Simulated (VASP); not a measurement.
# Si6CO in VASP: single point with PBE+D3(BJ)

Aim: the single point of Si6CO with PBE+D3(BJ).

Program: VASP 6.6.1. These are calculated values, not measurements. Logs are shortened: lines on timing, memory, paths and dates and some standing lists are left out, and cuts for length are marked.

## Step 1: The cell of the first run

The cell holds a slab with vacuum, 8 atoms: a = 3.816 Å, b = 3.816 Å, c = 26.141 Å, α = 90.00°, β = 90.00°, γ = 120.00°.

## Step 2: Single point, PBE+D3(BJ)

The input, INCAR:

```
PREC = Accurate
ENCUT = 1000
EDIFF = 1E-6
ISMEAR = 0
SIGMA = 0.05
LREAL = F
LASPH = T
NELM = 120
ALGO = Normal
ISIF = 2
LWAVE = F
LCHARG = F
LDIPOL = T
IDIPOL = 3
DIPOL = 0.5 0.5 0.365
GGA = PE
IVDW = 12
NBANDS = 27
GGA_COMPAT = F
NELMDL = -8
```

The input, KPOINTS:

```
regular mesh
0
Gamma
  9 9 1
```

The input, POSCAR:

```
Si6CO
1.0
    3.8155170209      0.0000000000      0.0000000000
   -1.9077585104      3.3043346686      0.0000000000
    0.0000000000      0.0000000000     26.1413829667
Si O C
6 1 1
Direct
    0.6666666667      0.3333333333      0.1530140928
    0.3333333333      0.6666666667      0.1834893547
    0.3333333333      0.6666666667      0.2737601106
    0.6666666667      0.3333333333      0.3029156836
    0.6666666667      0.3333333333      0.3943831624
    0.3333333333      0.6666666667      0.4204591234
    1.0000000000      1.0000000000      0.5734732162
    1.0000000000      1.0000000000      0.6174647679
```

Potentials or basis: VASP PAW PBE potentials, release 64 (Si, O_h, C_h).

Launch:

```console
$ cat potpaw_PBE.64/Si/POTCAR potpaw_PBE.64/O_h/POTCAR potpaw_PBE.64/C_h/POTCAR > POTCAR
$ mpirun -np 1 vasp_std > vasp.out
```

OUTCAR:

```text
PREC = Accurate
   ENCUT = 1000
   EDIFF = 1E-6
   ISMEAR = 0
   LREAL = F
   LASPH = T
   NELM = 120
   ISIF = 2
   GGA = PE
   IVDW = 12
   NELMDL = -8
 IVDW          = 12

 ion  position               nearest neighbor table
   1  0.667  0.333  0.153-   2 2.34   2 2.34   2 2.34
   2  0.333  0.667  0.183-   1 2.34   1 2.34   1 2.34   3 2.36
   3  0.333  0.667  0.274-   4 2.33   4 2.33   4 2.33   2 2.36
   4  0.667  0.333  0.303-   3 2.33   3 2.33   3 2.33   5 2.39
   5  0.667  0.333  0.394-   6 2.31   6 2.31   6 2.31   4 2.39
   6  0.333  0.667  0.420-   5 2.31   5 2.31   5 2.31
   7  0.000  0.000  0.573-   8 1.15
   8  0.000  0.000  0.617-   7 1.15

  LATTYP: Found a hexagonal cell.
 ALAT       =     3.8155170209
 C/A-ratio  =     6.8513343863

  Lattice vectors:

 A1 = (   3.8155170209,   0.0000000000,   0.0000000000)
 A2 = (  -1.9077585104,   3.3043346686,   0.0000000000)
 A3 = (   0.0000000000,   0.0000000000,  26.1413829667)

Analysis of symmetry for initial positions (statically):
=====================================================================
 Subroutine PRICEL returns:
 Original cell was already a primitive cell.

 Routine SETGRP: Setting up the symmetry group for a
 hexagonal supercell.

 Subroutine GETGRP returns: Found  6 space group operations
 (whereof  6 operations were pure point group operations)
 out of a pool of 24 trial point group operations.

The static configuration has the point symmetry C_3v.

Analysis of symmetry for dynamics (positions and initial velocities):
=====================================================================
 Subroutine PRICEL returns:
 Original cell was already a primitive cell.

 Routine SETGRP: Setting up the symmetry group for a
 hexagonal supercell.

 Subroutine GETGRP returns: Found  6 space group operations
 (whereof  6 operations were pure point group operations)
 out of a pool of 24 trial point group operations.

The dynamic configuration has the point symmetry C_3v.

 Subroutine INISYM returns: Found  6 space group operations
 (whereof  6 operations are pure point group operations),
 and found     1 'primitive' translations

----------------------------------------------------------------------------------------

                                     Primitive cell

  volume of cell :     329.5839

  direct lattice vectors                    reciprocal lattice vectors
     3.815517021  0.000000000  0.000000000     0.262087679  0.151316392  0.000000000
    -1.907758510  3.304334669  0.000000000     0.000000000  0.302632784  0.000000000
     0.000000000  0.000000000 26.141382967     0.000000000  0.000000000  0.038253523

  length of vectors
     3.815517021  3.815517021 26.141382967     0.302632784  0.302632784  0.038253523

  position of ions in fractional coordinates (direct lattice)
     0.666666667  0.333333333  0.153014093
     0.333333333  0.666666667  0.183489355
     0.333333333  0.666666667  0.273760111
     0.666666667  0.333333333  0.302915684
     0.666666667  0.333333333  0.394383162
     0.333333333  0.666666667  0.420459123
     0.000000000  0.000000000  0.573473216
     0.000000000  0.000000000  0.617464768

  ion indices of the primitive-cell ions
   primitive index   ion index
                 1           1
                 2           2
                 3           3
                 4           4
                 5           5
                 6           6
                 7           7
                 8           8

----------------------------------------------------------------------------------------

 KPOINTS: regular mesh

Automatic generation of k-mesh.
 Grid dimensions read from file:
 generate k-points for:    9    9    1

 Generating k-lattice:

  Cartesian coordinates                     Fractional coordinates (reciprocal lattice)
     0.029120853  0.016812932  0.000000000     0.111111111  0.000000000  0.000000000
     0.000000000  0.033625865  0.000000000     0.000000000  0.111111111  0.000000000
     0.000000000  0.000000000  0.038253523     0.000000000  0.000000000  1.000000000

  Length of vectors
     0.033625865  0.033625865  0.038253523

  Shift w.r.t. Gamma in fractional coordinates (k-lattice)
     0.000000000  0.000000000  0.000000000

 Subroutine IBZKPT returns following result:
 ===========================================

 Found     12 irreducible k-points:

 Following reciprocal coordinates:
            Coordinates               Weight
  0.000000  0.000000  0.000000      1.000000
  0.111111  0.000000  0.000000      6.000000
  0.222222 -0.000000  0.000000      6.000000
  0.333333  0.000000  0.000000      6.000000
  0.444444 -0.000000  0.000000      6.000000
  0.111111  0.111111  0.000000      6.000000
  0.222222  0.111111  0.000000     12.000000
  0.333333  0.111111  0.000000     12.000000
  0.444444  0.111111  0.000000      6.000000
  0.222222  0.222222  0.000000      6.000000
  0.333333  0.222222  0.000000     12.000000
  0.333333  0.333333  0.000000      2.000000
   k-points           NKPTS =     12   k-points in BZ     NKDIM =     12   number of bands    NBANDS=     27
   number of dos      NEDOS =    301   number of ions     NIONS =      8
   total plane-waves  NPLWV = 432000
   dimension x,y,z NGX =    40 NGY =   40 NGZ =  270
   dimension x,y,z NGXF=    80 NGYF=   80 NGZF=  540
   ions per type =               6   1   1
   NGX,Y,Z   is equivalent  to a cutoff of  17.43, 17.43, 17.17 a.u.
   NGXF,Y,Z  is equivalent  to a cutoff of  34.86, 34.86, 34.34 a.u.
 SYSTEM =  unknown system
   PREC   = accura    normal or accurate (medium, high low for compatibility)
   ISTART =      0    job   : 0-new  1-cont  2-samecut
   ICHARG =      2    charge: 1-file 2-atom 10-const
   ISPIN  =      1    spin polarized calculation?
   LNONCOLLINEAR =      F non collinear calculations
   LSORBIT =      F    spin-orbit coupling
   LASPH  =      T    aspherical Exc in radial PAW
   ENCUT  = 1000.0 eV  73.50 Ry    8.57 a.u.   9.84  9.84 67.40*2*pi/ulx,y,z
   NELM   =    120;   NELMIN=  2; NELMDL= -8     # of ELM steps
   EDIFF  = 0.1E-05   stopping-criterion for ELM
   LREAL  =      F    real-space projection
   EDIFFG = 0.1E-04   stopping-criterion for IOM
   NSW    =      0    number of steps for IOM
   IBRION =     -1    ionic relax: 0-MD 1-quasi-New 2-CG
   NFREE  =      0    steps in history (QN), initial steepest desc. (CG)
   ISIF   =      2    stress and relaxation
   ISYM   =      2    0-nonsym 1-usesym 2-fastsym
   POTIM  = 0.5000    time-step for ionic-motion
   TEBEG  =    0.0;   TEEND  =   0.0 temperature during run
   PSTRESS=    0.0 pullay stress
   NELECT =      34.0000    total number of electrons
   NUPDOWN=      -1.0000    fix difference up-down
   EMIN   =  10.00;   EMAX   =-10.00  energy-range for DOS
   EFERMI =   0.00;   METHOD = LEGACY
   ISMEAR =     0;   SIGMA  =   0.05  broadening in eV -4-tet -1-fermi 0-gaus
   EFERMI_NEDOS =   21; number of points for ismear=-14 and -15
   IALGO  =     38    algorithm
   IMIX   =      4    mixing-type and parameters
     AMIX     =   0.40;   BMIX     =  1.00
     AMIX_MAG =   1.60;   BMIX_MAG =  1.00
  volume/ion in A,a.u.               =      41.20       278.02
  Fermi-wavevector in a.u.,A,eV,Ry     =   0.767796  1.450924  8.020779  0.589511
  Thomas-Fermi vector in A             =   1.868430
   LORBIT       =      0    0 simple, 1 ext, 2 COOP (PROOUT), +10 PAW based schemes
   GGA     = PE    functional components
   LHFCALC =     F    Hartree Fock is set to
   AEXX    =    0.0000 exact exchange contribution
   IVDW    =    12    specifies the selected vdW correction
   LEPSILON=     F    determine dielectric tensor
   LRPA    =     F    only Hartree local field effects (RPA)
 non-spin polarized calculation
 Gauss-broadening in eV      SIGMA  =   0.05
  energy-cutoff  :     1000.00
  volume of cell :      329.58
 maximum number of plane-waves:     23719
 NGX is ok and might be reduce to    40
   NGX = 19   NGY = 19   NGZ =135

 dipolmoment           0.000000      0.000000     -0.001161 electrons x Angstroem

 number of electron      34.0000001 magnetization

 dipolmoment           0.000000      0.000000      0.013434 electrons x Angstroem

 Free energy of the ion-electron system (eV)
  ---------------------------------------------------
  ext. energy  EPLUGINS =         0.00000000
  ---------------------------------------------------
  free energy    TOTEN  =       -45.00539838 eV

  energy without entropy =      -45.00246568  energy(sigma->0) =      -45.00393203

 E-fermi :  -0.3167     XC(G=0):  -4.9618

 val. band max:       -0.3376796524   @ k =   0.0000   0.0000   0.0000
 cond. band min:      -0.2271541278   @ k =   0.2222   0.1111   0.0000
 fundamental gap:      0.1105255245
 Fermi energy:        -0.3166975253

 k-point     1 :       0.0000    0.0000    0.0000
  band No.  band energies     occupation
      1     -25.1074      2.00000
      2     -12.1687      2.00000
      3     -11.3558      2.00000
      4     -10.4219      2.00000
      5     -10.2297      2.00000
      6      -7.4951      2.00000
[... 19 lines left out ...]
     26       3.0321      0.00000
     27       3.0321      0.00000

 k-point     2 :       0.1111    0.0000    0.0000
  band No.  band energies     occupation
      1     -25.1038      2.00000
      2     -12.0235      2.00000
      3     -11.2105      2.00000
      4     -10.2771      2.00000
      5     -10.2154      2.00000
      6      -7.5605      2.00000
[... 292 lines left out ...]
 k-point    12 :       0.3333    0.3333    0.0000
  band No.  band energies     occupation
      1     -25.0718      2.00000
      2     -10.1206      2.00000
      3      -9.1253      2.00000
      4      -9.0187      2.00000
      5      -7.9923      2.00000
      6      -7.8254      2.00000
[... 19 lines left out ...]
     26       5.6262      0.00000
     27       5.7384      0.00000

------------------------ aborting loop because EDIFF is reached ----------------------------------------

 vacuum level on the upper side and lower side of the slab       (xc-potential included)        -0.083        -0.256

 Edisp (eV)   -1.76159

 E8    (eV) :    -0.7347

  FORCE on cell =-STRESS in cart. coord.  units (eV):
  Direction    XX          YY          ZZ          XY          YZ          ZX
  --------------------------------------------------------------------------------------
  -------------------------------------------------------------------------------------
  Total       0.67131     0.67131    -2.20790     0.00000     0.00000    -0.00000
  in kB       3.26337     3.26337   -10.73308     0.00000     0.00000    -0.00000
  external pressure =       -1.40 kB  Pullay stress =        0.00 kB

 VOLUME and BASIS-vectors are now :
 -----------------------------------------------------------------------------
  energy-cutoff  :     1000.00
  volume of cell :      329.58
      direct lattice vectors                 reciprocal lattice vectors
     3.815517021  0.000000000  0.000000000     0.262087679  0.151316392  0.000000000
    -1.907758510  3.304334669  0.000000000     0.000000000  0.302632784  0.000000000
     0.000000000  0.000000000 26.141382967     0.000000000  0.000000000  0.038253523

 POSITION                                       TOTAL-FORCE (eV/Angst)
 -----------------------------------------------------------------------------------
      1.90776      1.10144      4.00000        -0.000000      0.000000      0.504199
     -0.00000      2.20289      4.79667        -0.000000      0.000000     -0.596875
     -0.00000      2.20289      7.15647        -0.000000     -0.000000      0.117897
      1.90776      1.10144      7.91863        -0.000000      0.000000     -0.002861
      1.90776      1.10144     10.30972        -0.000000      0.000000      0.002047
     -0.00000      2.20289     10.99138        -0.000000      0.000000      0.011424
      0.00000      0.00000     14.99138         0.000000     -0.000000      1.505158
      0.00000      0.00000     16.14138        -0.000000      0.000000     -1.540989
 -----------------------------------------------------------------------------------
    total drift:                               -0.000000     -0.000000     -0.000529

  FREE ENERGIE OF THE ION-ELECTRON SYSTEM (eV)
  ---------------------------------------------------
  free  energy   TOTEN  =       -46.7669888876 eV

  energy  without entropy=      -46.7640561814  energy(sigma->0) =      -46.76552253

 vacuum level on the upper side and lower side of the slab         4.467         4.293
```

Run time: 16 min. Hardware: 1 thread of AMD EPYC 7R13 (Zen 3), shared host; peak memory 0.92 GiB.

Results:

| Item | Value |
| --- | --- |
| Free energy | -46.7670 eV |
| Largest force | 1.541 eV/Å |
| Band gap on the k mesh | zero (bands 17 and 18 overlap by 0.08 eV) |
| Dispersion energy per atom | -0.220 eV |

Forces in eV/Å, atoms in the order of the input:
```
Si   0.000  0.000  0.504
Si   0.000  0.000 -0.597
Si   0.000  0.000  0.118
Si   0.000  0.000 -0.003
Si   0.000  0.000  0.002
Si   0.000  0.000  0.011
O    0.000  0.000  1.505
C    0.000  0.000 -1.541
```

The gap in the log of VASP goes by the Fermi energy; the results here count the filled bands.